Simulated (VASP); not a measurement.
# LaTe (Fm-3m) in VASP: a series of runs

The runs below take LaTe through single point, with PBEsol+D3(BJ), PBEsol.

Everything below comes from runs of VASP 6.6.1. Logs are shortened: lines on timing, memory, paths and dates and some standing lists are left out, and cuts for length are marked.

### 1 The structure

It takes space group Fm-3m (No. 225, cubic). Conventional cell: a = 6.183 Å, b = 6.183 Å, c = 6.183 Å, α = 90.00°, β = 90.00°, γ = 90.00°. La (site symmetry m-3m) is surrounded by 6 Te at 3.09 Å. Around Te (site symmetry m-3m) lie 6 La at 3.09 Å.

### 2 Single point, PBEsol+D3(BJ)

Input file INCAR:

```
PREC = Accurate ; ENCUT = 520
EDIFF = 1E-7 ; ISMEAR = -4
SIGMA = 0.1 ; LREAL = False
LASPH = True ; NELM = 60
ALGO = Normal ; ISIF = 2
LWAVE = False ; LCHARG = True
GGA = PS ; IVDW = 12
LELF = True ; LVHAR = True
NBANDS = 16
```

Input file KPOINTS:

```
Automatic mesh
0
Gamma
  12 12 12
```

Input file POSCAR:

```
LaTe
1.0
    0.0000000000      3.0912635187      3.0912635187
    3.0912635187      0.0000000000      3.0912635187
    3.0912635187      3.0912635187      0.0000000000
La Te
1 1
Direct
    0.0000000000      0.0000000000      0.0000000000
    0.5000000000      0.5000000000      0.5000000000
```

Potentials or basis: VASP PAW PBE potentials, release 64 (La, Te).

Command:

```
cat potpaw_PBE.64/La/POTCAR potpaw_PBE.64/Te/POTCAR > POTCAR
mpirun -np 1 vasp_std > vasp.out
```

OUTCAR:

```text
PREC = Accurate
   ENCUT = 520
   EDIFF = 1E-7
   ISMEAR = -4
   LREAL = False
   LASPH = True
   NELM = 60
   ISIF = 2
   GGA = PS
   IVDW = 12
 IVDW          = 12

 ion  position               nearest neighbor table
   1  0.000  0.000  0.000-   2 3.09   2 3.09   2 3.09   2 3.09   2 3.09   2 3.09
   2  0.500  0.500  0.500-   1 3.09   1 3.09   1 3.09   1 3.09   1 3.09   1 3.09

  LATTYP: Found a face centered cubic cell.
 ALAT       =     6.1825270374

  Lattice vectors:

 A1 = (   0.0000000000,   3.0912635187,   3.0912635187)
 A2 = (   3.0912635187,   0.0000000000,   3.0912635187)
 A3 = (   3.0912635187,   3.0912635187,   0.0000000000)

Analysis of symmetry for initial positions (statically):
=====================================================================
 Subroutine PRICEL returns:
 Original cell was already a primitive cell.

 Routine SETGRP: Setting up the symmetry group for a
 face centered cubic supercell.

 Subroutine GETGRP returns: Found 48 space group operations
 (whereof 48 operations were pure point group operations)
 out of a pool of 48 trial point group operations.

The static configuration has the point symmetry O_h .

Analysis of symmetry for dynamics (positions and initial velocities):
=====================================================================
 Subroutine PRICEL returns:
 Original cell was already a primitive cell.

 Routine SETGRP: Setting up the symmetry group for a
 face centered cubic supercell.

 Subroutine GETGRP returns: Found 48 space group operations
 (whereof 48 operations were pure point group operations)
 out of a pool of 48 trial point group operations.

The dynamic configuration has the point symmetry O_h .

 Subroutine INISYM returns: Found 48 space group operations
 (whereof 48 operations are pure point group operations),
 and found     1 'primitive' translations

----------------------------------------------------------------------------------------

                                     Primitive cell

  volume of cell :      59.0797

  direct lattice vectors                    reciprocal lattice vectors
     0.000000000  3.091263519  3.091263519    -0.161746159  0.161746159  0.161746159
     3.091263519  0.000000000  3.091263519     0.161746159 -0.161746159  0.161746159
     3.091263519  3.091263519  0.000000000     0.161746159  0.161746159 -0.161746159

  length of vectors
     4.371706793  4.371706793  4.371706793     0.280152565  0.280152565  0.280152565

  position of ions in fractional coordinates (direct lattice)
     0.000000000  0.000000000  0.000000000
     0.500000000  0.500000000  0.500000000

  ion indices of the primitive-cell ions
   primitive index   ion index
                 1           1
                 2           2

----------------------------------------------------------------------------------------

 KPOINTS: Automatic mesh

Automatic generation of k-mesh.
 Grid dimensions read from file:
 generate k-points for:   12   12   12

 Generating k-lattice:

  Cartesian coordinates                     Fractional coordinates (reciprocal lattice)
    -0.013478847  0.013478847  0.013478847     0.083333333  0.000000000  0.000000000
     0.013478847 -0.013478847  0.013478847     0.000000000  0.083333333  0.000000000
     0.013478847  0.013478847 -0.013478847     0.000000000  0.000000000  0.083333333

  Length of vectors
     0.023346047  0.023346047  0.023346047

  Shift w.r.t. Gamma in fractional coordinates (k-lattice)
     0.000000000  0.000000000  0.000000000

 TETIRR: Found    247 inequivalent tetrahedra from    10368

 Subroutine IBZKPT returns following result:
 ===========================================

 Found     72 irreducible k-points:

 Following reciprocal coordinates:
            Coordinates               Weight
  0.000000  0.000000  0.000000      1.000000
  0.083333  0.000000  0.000000      8.000000
  0.166667  0.000000  0.000000      8.000000
  0.250000  0.000000  0.000000      8.000000
  0.333333  0.000000  0.000000      8.000000
  0.416667  0.000000  0.000000      8.000000
[... 16 lines left out ...]
  0.500000  0.166667  0.000000     24.000000
 -0.416667  0.166667  0.000000     24.000000
 [... further k-points ...]
   k-points           NKPTS =     72   k-points in BZ     NKDIM =     72   number of bands    NBANDS=     16
   number of dos      NEDOS =    301   number of ions     NIONS =      2
   total plane-waves  NPLWV =  46656
   dimension x,y,z NGX =    36 NGY =   36 NGZ =   36
   dimension x,y,z NGXF=    72 NGYF=   72 NGZF=   72
   ions per type =               1   1
   NGX,Y,Z   is equivalent  to a cutoff of  13.69, 13.69, 13.69 a.u.
   NGXF,Y,Z  is equivalent  to a cutoff of  27.38, 27.38, 27.38 a.u.
 SYSTEM =  unknown system
   PREC   = accura    normal or accurate (medium, high low for compatibility)
   ISTART =      0    job   : 0-new  1-cont  2-samecut
   ICHARG =      2    charge: 1-file 2-atom 10-const
   ISPIN  =      1    spin polarized calculation?
   LNONCOLLINEAR =      F non collinear calculations
   LSORBIT =      F    spin-orbit coupling
   LASPH  =      T    aspherical Exc in radial PAW
   ENCUT  =  520.0 eV  38.22 Ry    6.18 a.u.   8.13  8.13  8.13*2*pi/ulx,y,z
   NELM   =     60;   NELMIN=  2; NELMDL= -5     # of ELM steps
   EDIFF  = 0.1E-06   stopping-criterion for ELM
   LREAL  =      F    real-space projection
   EDIFFG = 0.1E-05   stopping-criterion for IOM
   NSW    =      0    number of steps for IOM
   IBRION =     -1    ionic relax: 0-MD 1-quasi-New 2-CG
   NFREE  =      0    steps in history (QN), initial steepest desc. (CG)
   ISIF   =      2    stress and relaxation
   ISYM   =      2    0-nonsym 1-usesym 2-fastsym
   POTIM  = 0.5000    time-step for ionic-motion
   TEBEG  =    0.0;   TEEND  =   0.0 temperature during run
   PSTRESS=    0.0 pullay stress
   NELECT =      17.0000    total number of electrons
   NUPDOWN=      -1.0000    fix difference up-down
   EMIN   =  10.00;   EMAX   =-10.00  energy-range for DOS
   EFERMI =   0.00;   METHOD = LEGACY
   ISMEAR =    -4;   SIGMA  =   0.10  broadening in eV -4-tet -1-fermi 0-gaus
   EFERMI_NEDOS =   21; number of points for ismear=-14 and -15
   IALGO  =     38    algorithm
   IMIX   =      4    mixing-type and parameters
     AMIX     =   0.40;   BMIX     =  1.00
     AMIX_MAG =   1.60;   BMIX_MAG =  1.00
  volume/ion in A,a.u.               =      29.54       199.34
  Fermi-wavevector in a.u.,A,eV,Ry     =   1.080799  2.042415 15.893339  1.168127
  Thomas-Fermi vector in A             =   2.216800
   LORBIT       =      0    0 simple, 1 ext, 2 COOP (PROOUT), +10 PAW based schemes
   GGA     = PS    functional components
   LHFCALC =     F    Hartree Fock is set to
   AEXX    =    0.0000 exact exchange contribution
   IVDW    =    12    specifies the selected vdW correction
   LEPSILON=     F    determine dielectric tensor
   LRPA    =     F    only Hartree local field effects (RPA)
 non-spin polarized calculation
 Fermi weights with tetrahedron method witout Bloechl corrections
  energy-cutoff  :      520.00
  volume of cell :       59.08
 maximum number of plane-waves:      1639
 NGX is ok and might be reduce to    36
   NGX = 17   NGY = 17   NGZ = 17

 number of electron      17.0000000 magnetization

 Free energy of the ion-electron system (eV)
  ---------------------------------------------------
  ext. energy  EPLUGINS =         0.00000000
  ---------------------------------------------------
  free energy    TOTEN  =       -11.90450903 eV

  energy without entropy =      -11.90450903  energy(sigma->0) =      -11.90450903

 E-fermi :   9.4475     XC(G=0): -10.2055

 val. band max:        9.5051896950   @ k =  -0.1667   0.0833   0.0000
 cond. band min:       9.3619037090   @ k =   0.0000   0.0000   0.0000
 fundamental gap:     -0.1432859859
 Fermi energy:         9.4475330411

 k-point     1 :       0.0000    0.0000    0.0000
  band No.  band energies     occupation
      1     -23.5810      2.00000
      2      -7.2808      2.00000
      3      -7.2808      2.00000
      4      -7.2808      2.00000
      5      -3.1038      2.00000
      6       7.2561      2.00000
[... 8 lines left out ...]
     15      11.5450      0.00000
     16      11.5450      0.00000

 k-point     2 :       0.0833    0.0000    0.0000
  band No.  band energies     occupation
      1     -23.5780      2.00000
      2      -7.3480      2.00000
      3      -7.2819      2.00000
      4      -7.2819      2.00000
      5      -2.9936      2.00000
      6       6.8841      2.00000
[... 8 lines left out ...]
     15      11.5468      0.00000
     16      11.5529      0.00000

 k-point     3 :       0.1667    0.0000    0.0000
  band No.  band energies     occupation
      1     -23.5700      2.00000
      2      -7.5186      2.00000
      3      -7.2850      2.00000
      4      -7.2850      2.00000
      5      -2.7001      2.00000
      6       6.0971      2.00000
[... 8 lines left out ...]
     15      11.5499      0.00000
     16      11.5775      0.00000

 k-point     4 :       0.2500    0.0000    0.0000
  band No.  band energies     occupation
      1     -23.5591      2.00000
      2      -7.7276      2.00000
      3      -7.2891      2.00000
      4      -7.2891      2.00000
      5      -2.3073      2.00000
      6       5.2628      2.00000
[... 8 lines left out ...]
     15      11.5548      0.00000
     16      11.6236      0.00000
[... 324 lines left out ...]
 k-point    22 :       0.4167    0.1667    0.0000
  band No.  band energies     occupation
      1     -23.5390      2.00000
      2      -7.8954      2.00000
      3      -7.3644      2.00000
      4      -7.3542      2.00000
      5      -1.9889      2.00000
      6       4.5894      2.00000
[... 8 lines left out ...]
     15      11.5164      0.00000
     16      11.7587      0.00000

 k-point    23 :       0.5000    0.1667    0.0000
  band No.  band energies     occupation
      1     -23.5333      2.00000
      2      -7.9733      2.00000
      3      -7.3912      2.00000
      4      -7.3415      2.00000
      5      -1.8194      2.00000
      6       4.3988      2.00000
[... 8 lines left out ...]
     15      11.5108      0.00000
     16      11.8332      0.00000

 k-point    24 :      -0.4167    0.1667    0.0000
  band No.  band energies     occupation
      1     -23.5326      2.00000
      2      -7.9862      2.00000
      3      -7.4157      2.00000
      4      -7.3213      2.00000
      5      -1.7561      2.00000
      6       4.2876      2.00000
[... 8 lines left out ...]
     15      11.5100      0.00000
     16      11.9238      0.00000

 [... further k-points ...]

------------------------ aborting loop because EDIFF is reached ----------------------------------------

 Edisp (eV)   -1.10653

 E8    (eV) :    -0.8129

  FORCE on cell =-STRESS in cart. coord.  units (eV):
  Direction    XX          YY          ZZ          XY          YZ          ZX
  --------------------------------------------------------------------------------------
  -------------------------------------------------------------------------------------
  Total       1.72021     1.72021     1.72021     0.00000     0.00000     0.00000
  in kB      46.65017    46.65017    46.65017     0.00000     0.00000     0.00000
  external pressure =       46.65 kB  Pullay stress =        0.00 kB

 VOLUME and BASIS-vectors are now :
 -----------------------------------------------------------------------------
  energy-cutoff  :      520.00
  volume of cell :       59.08
      direct lattice vectors                 reciprocal lattice vectors
     0.000000000  3.091263519  3.091263519    -0.161746159  0.161746159  0.161746159
     3.091263519  0.000000000  3.091263519     0.161746159 -0.161746159  0.161746159
     3.091263519  3.091263519  0.000000000     0.161746159  0.161746159 -0.161746159

 POSITION                                       TOTAL-FORCE (eV/Angst)
 -----------------------------------------------------------------------------------
      0.00000      0.00000      0.00000        -0.000000      0.000000     -0.000000
      3.09126      3.09126      3.09126         0.000000      0.000000      0.000000
 -----------------------------------------------------------------------------------
    total drift:                                0.000000      0.000000      0.000000

  FREE ENERGIE OF THE ION-ELECTRON SYSTEM (eV)
  ---------------------------------------------------
  free  energy   TOTEN  =       -13.0110359695 eV

  energy  without entropy=      -13.0110359695  energy(sigma->0) =      -13.01103597
```

Wall time 96 s (1 thread of AMD EPYC 7R43 (Zen 3), shared host); peak memory 0.24 GiB.

What came out:

```yaml
Free_energy: -13.0110 eV
Pressure: 4.7 GPa
Band_gap_on_the_k_mesh: none (metal or under the smearing width)
Dispersion_energy_per_atom: -0.553 eV
```

Levels at points of the mesh, in eV from the Fermi level:
| k point | band 6 | band 7 | band 8 | band 9 | band 10 | band 11 | band 12 | band 13 |
| --- | --- | --- | --- | --- | --- | --- | --- | --- |
| (0.00, 0.00, 0.00) | -2.19 | -2.19 | -2.19 | -0.09 | -0.09 | -0.09 | 0.75 | 0.75 |
| (0.50, 0.00, 0.00) | -5.56 | -4.12 | -4.12 | 1.04 | 1.60 | 1.60 | 1.93 | 1.93 |
| (0.50, 0.50, 0.00) | -3.48 | -2.55 | -2.55 | -1.92 | 1.75 | 1.75 | 1.86 | 1.86 |

Caveat: three body term missing; the PAW data sets were made with another functional, which shifts forces and pressure a little; pairwise dispersion overbinds metals, which lowers pressure and volume.

### 3 Single point, PBEsol (cell relaxed at 5 GPa)

Input file INCAR:

```
  PREC = Accurate
  ENCUT = 520
  EDIFF = 1E-6
  ISMEAR = -1
  SIGMA = 0.05
  LREAL = F
  LASPH = T
  NELM = 60
  ALGO = Normal
  ISIF = 2
  LWAVE = F
  LCHARG = F
  GGA = PS
  NBANDS = 16
```

KPOINTS is that of step 2.

Input file POSCAR:

```
LaTe
1.0
    0.0000000000      3.1221777627      3.1221777627
    3.1221777627      0.0000000000      3.1221777627
    3.1221777627      3.1221777627      0.0000000000
La Te
1 1
Direct
    0.0000000000      0.0000000000      0.0000000000
    0.5000000000      0.5000000000      0.5000000000
```

Potentials or basis: VASP PAW PBE potentials, release 64 (La, Te).

Command:

```
cat potpaw_PBE.64/La/POTCAR potpaw_PBE.64/Te/POTCAR > POTCAR
mpirun -np 1 vasp_std > vasp.out
```

It took 90 s on 1 thread of AMD EPYC 7R43 (Zen 3), shared host; peak memory 0.23 GiB.

The run converged. Its results:

```
Free energy            : -12.0166 eV
Pressure               : 5.0 GPa
Band gap on the k mesh : none (metal or under the smearing width)
```

Levels at points of the mesh, in eV from the Fermi level:
```csv
k point,band 5,band 6,band 7,band 8,band 9,band 10,band 11,band 12,band 13,band 14
"(0.00, 0.00, 0.00)",-12.49,-2.22,-2.22,-2.22,-0.07,-0.07,-0.07,0.72,0.72,1.33
"(0.50, 0.00, 0.00)",-11.02,-5.48,-4.06,-4.06,0.98,1.49,1.49,1.79,1.79,1.91
"(0.50, 0.50, 0.00)",-12.13,-3.54,-2.59,-2.59,-1.84,1.63,1.63,1.73,1.73,1.87
```

Caveat: the PAW data sets were made with another functional, which shifts forces and pressure a little. Spin-orbit coupling is left out, which matters for the levels of La, Te.

[end of part 1 of 3]
